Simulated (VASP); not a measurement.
# YbSn (P4/mmm) in VASP: further runs, part 3 of 3

VASP 6.6.1.

## 5. Relaxation of cell and atoms, PBEsol

This run uses another cell than the first one, of 27.06 Å³/atom.

Contents of INCAR:

```
SYSTEM = YbSn
PREC = Accurate
ENCUT = 600
EDIFF = 1E-6
ISMEAR = -1
SIGMA = 0.1
LREAL = .FALSE.
LASPH = .TRUE.
NELM = 100
ALGO = Normal
ISIF = 3
LWAVE = .FALSE.
LCHARG = .FALSE.
GGA = PS
IBRION = 2
NSW = 50
EDIFFG = -0.02
```

Contents of KPOINTS:

```
Automatic mesh
0
G
  9 9 7
  0 0 0
```

Contents of POSCAR:

```
YbSn
1.0
    3.5072500000      0.0000000000      0.0000000000
    0.0000000000      3.5072500000      0.0000000000
    0.0000000000      0.0000000000      4.4000000000
Yb Sn
1 1
Direct
    0.5000000000      0.5000000000      0.5000000000
    0.0000000000      0.0000000000      0.0000000000
```

Run with:

```
$ cat potpaw_PBE.64/Yb/POTCAR potpaw_PBE.64/Sn_d/POTCAR > POTCAR
$ mpirun -np 1 vasp_std > vasp.out
```

It took 14 min on 1 thread of Intel Xeon 6975P-C (Granite Rapids), shared host; peak memory 0.3 GiB.

The run converged. Its results:

```
Free energy                           : -9.6068 eV
Relaxed volume                        : 25.52 Å³/atom
Relaxed cell                          : a = 3.419 Å, b = 3.419 Å, c = 4.368 Å, α = 90.00°, β = 90.00°, γ = 90.00°
Space group after relaxing (to 0.1 Å) : P4/mmm (No. 123)
Energy gained by relaxing             : 15.6 meV/atom
Ionic steps                           : 15
Pressure after relaxing               : 0.0 GPa
Band gap on the k mesh                : zero (bands 19 and 20 overlap by 1.23 eV)
```

Stress tensor (GPa, compression positive):
```
-0.13  0.00  0.00
 0.00 -0.13  0.00
 0.00  0.00  0.11
```

Step by step:
| step | energy change (eV) | largest force (eV/Å) | pressure (GPa) | volume (Å³) |
| --- | --- | --- | --- | --- |
| 1 | 0.0000 | 0.0000 | -3.11 | 54.12 |
| 2 | -0.0273 | 0.0000 | 0.38 | 50.11 |
| 3 | -0.0294 | 0.0000 | -1.07 | 50.82 |
| 4 | -0.0280 | 0.0000 | 0.44 | 50.28 |
| 5 | -0.0289 | 0.0000 | -0.18 | 50.55 |
| 6 | -0.0287 | 0.0000 | -0.39 | 50.45 |
| 7 | -0.0284 | 0.0000 | 0.11 | 50.36 |
| 8 | -0.0297 | 0.0000 | 3.05 | 50.32 |
| 9 | -0.0295 | 0.0000 | 0.79 | 50.33 |
| 10 | -0.0296 | 0.0000 | 0.86 | 50.33 |
| 11 | -0.0296 | 0.0000 | 0.54 | 50.33 |
| 12 | -0.0310 | 0.0000 | 0.44 | 50.71 |
| 13 | -0.0280 | 0.0000 | -0.23 | 51.88 |
| 14 | -0.0302 | 0.0000 | -0.72 | 51.47 |
| 15 | -0.0312 | 0.0000 | -0.05 | 51.04 |

Final structure:
```
CELL_PARAMETERS angstrom
3.41852 0.00000 0.00000
0.00000 3.41852 0.00000
0.00000 0.00000 4.36766
ATOMIC_POSITIONS crystal
Yb 0.50000 0.50000 0.50000
Sn 0.00000 0.00000 0.00000
```

Levels at points of the mesh, in eV from the Fermi level:
| k point | band 15 | band 16 | band 17 | band 18 | band 19 | band 20 | band 21 | band 22 | band 23 |
| --- | --- | --- | --- | --- | --- | --- | --- | --- | --- |
| (0.00, 0.00, 0.00) | -0.56 | -0.53 | -0.53 | -0.52 | 0.00 | 0.59 | 3.58 | 3.58 | 4.92 |

Caveat: the PAW data sets were made with another functional, which shifts forces and pressure a little; spin-orbit coupling is left out, which moves the levels of the heavy elements. Spin polarisation is off, so any magnetic state and its effect on volume and gap are missing.

## 6. Relaxation of cell and atoms, PBEsol, target pressure 2 GPa, at which the enthalpy is minimised

This run uses another cell than the first one, of 27.06 Å³/atom.

INCAR: that of step 5 with these lines changed.

```diff
@@ -3,3 +3,3 @@
 ENCUT = 600
-EDIFF = 1E-6
+EDIFF = 1E-7
 ISMEAR = -1
@@ -8,3 +8,3 @@
 LASPH = .TRUE.
-NELM = 100
+NELM = 60
 ALGO = Normal
@@ -17 +17,2 @@
 EDIFFG = -0.02
+PSTRESS = 20.0
```

Contents of KPOINTS:

```
regular mesh
0
G
  9 9 7
  0 0 0
```

POSCAR is that of step 5.

Potentials or basis: VASP PAW PBE potentials, release 64 (Yb, Sn_d).

Run with:

```
$ cat potpaw_PBE.64/Yb/POTCAR potpaw_PBE.64/Sn_d/POTCAR > POTCAR
$ mpirun -np 1 vasp_std > vasp.out
```

Run time: 10 min. Hardware: 1 thread of Intel Xeon 6975P-C (Granite Rapids), shared host; peak memory 0.29 GiB.

It converged, with:

```yaml
Free_energy: -9.5978 eV
Relaxed_volume: 24.60 Å³/atom
Relaxed_cell: a = 3.367 Å, b = 3.367 Å, c = 4.339 Å, α = 90.00°, β = 90.00°, γ = 90.00°
Space_group_after_relaxing_to_0.1_Å: P4/mmm (No. 123)
Energy_change_on_relaxing_the_run_minimises_the_enthalpy: -11.1 meV/atom
Ionic_steps: 7
Pressure_after_relaxing: 1.9 GPa
Band_gap_on_the_k_mesh: zero (bands 19 and 20 overlap by 1.18 eV)
```

Stress tensor (GPa, compression positive):
```
1.90 0.00 0.00
0.00 1.90 0.00
0.00 0.00 1.98
```

Step by step:
```
step  energy change (eV)  largest force (eV/Å)  pressure (GPa)  volume (Å³)
   1              0.0000                0.0000           -3.30        54.12
   2              0.0154                0.0000            5.04        47.41
   3             -0.0227                0.0000            1.45        49.57
   4             -0.0187                0.0000            2.08        49.20
   5             -0.0198                0.0000            1.96        49.30
   6             -0.0215                0.0000            1.87        49.26
   7             -0.0222                0.0000            1.93        49.20
```

Final structure:
```
Yb Sn
1.0
     3.36740    0.00000    0.00000
     0.00000    3.36740    0.00000
     0.00000    0.00000    4.33860
Yb Sn
1 1
Direct
  0.50000 0.50000 0.50000
  0.00000 0.00000 0.00000
```

Levels at points of the mesh, in eV from the Fermi level:
| k point | band 15 | band 16 | band 17 | band 18 | band 19 | band 20 | band 21 | band 22 | band 23 |
| --- | --- | --- | --- | --- | --- | --- | --- | --- | --- |
| (0.00, 0.00, 0.00) | -0.57 | -0.54 | -0.54 | -0.53 | -0.01 | 0.52 | 3.77 | 3.77 | 5.00 |

Caveat: the cell is relaxed towards a set pressure, so the run minimises the enthalpy, not the energy; the PAW data sets were made with another functional, which shifts forces and pressure a little; spin-orbit coupling is left out, which moves the levels of the heavy elements. Spin polarisation is off, so any magnetic state and its effect on volume and gap are missing.

## 7. Summary

| task | cell | cutoff (eV) | gap on the mesh (eV) | pressure (GPa) |
| --- | --- | --- | --- | --- |
| single point | a = 3.410, b = 3.410, c = 4.382 Å, 2 atoms | 520 | none | -0.8 |
| single point | a = 3.466, b = 3.466, c = 4.425 Å, 2 atoms | 520 | none | -2.4 |
| relaxation of cell and atoms | relaxed to -2 GPa from a = 3.507, b = 3.507, c = 4.400 Å, 2 atoms | 600 | none | -2.0 |
| relaxation of cell and atoms | relaxed from a = 3.507, b = 3.507, c = 4.400 Å, 2 atoms | 600 | none | 0.0 |
| relaxation of cell and atoms | relaxed to 2 GPa from a = 3.507, b = 3.507, c = 4.400 Å, 2 atoms | 600 | none | 1.9 |

Alike in all rows: level PBEsol; potentials or basis VASP PAW PBE potentials, release 64 (Yb, Sn_d); no spin polarisation; k mesh 9 × 9 × 7; smearing fermi-dirac 0.1 eV.

Caveats: the PAW data sets were made with another functional, which shifts forces and pressure a little; spin-orbit coupling is left out, which moves the levels of the heavy elements; the cell is relaxed towards a set pressure, so the run minimises the enthalpy, not the energy (at least some runs).

Absolute energies hang on the potentials; compare differences alone.
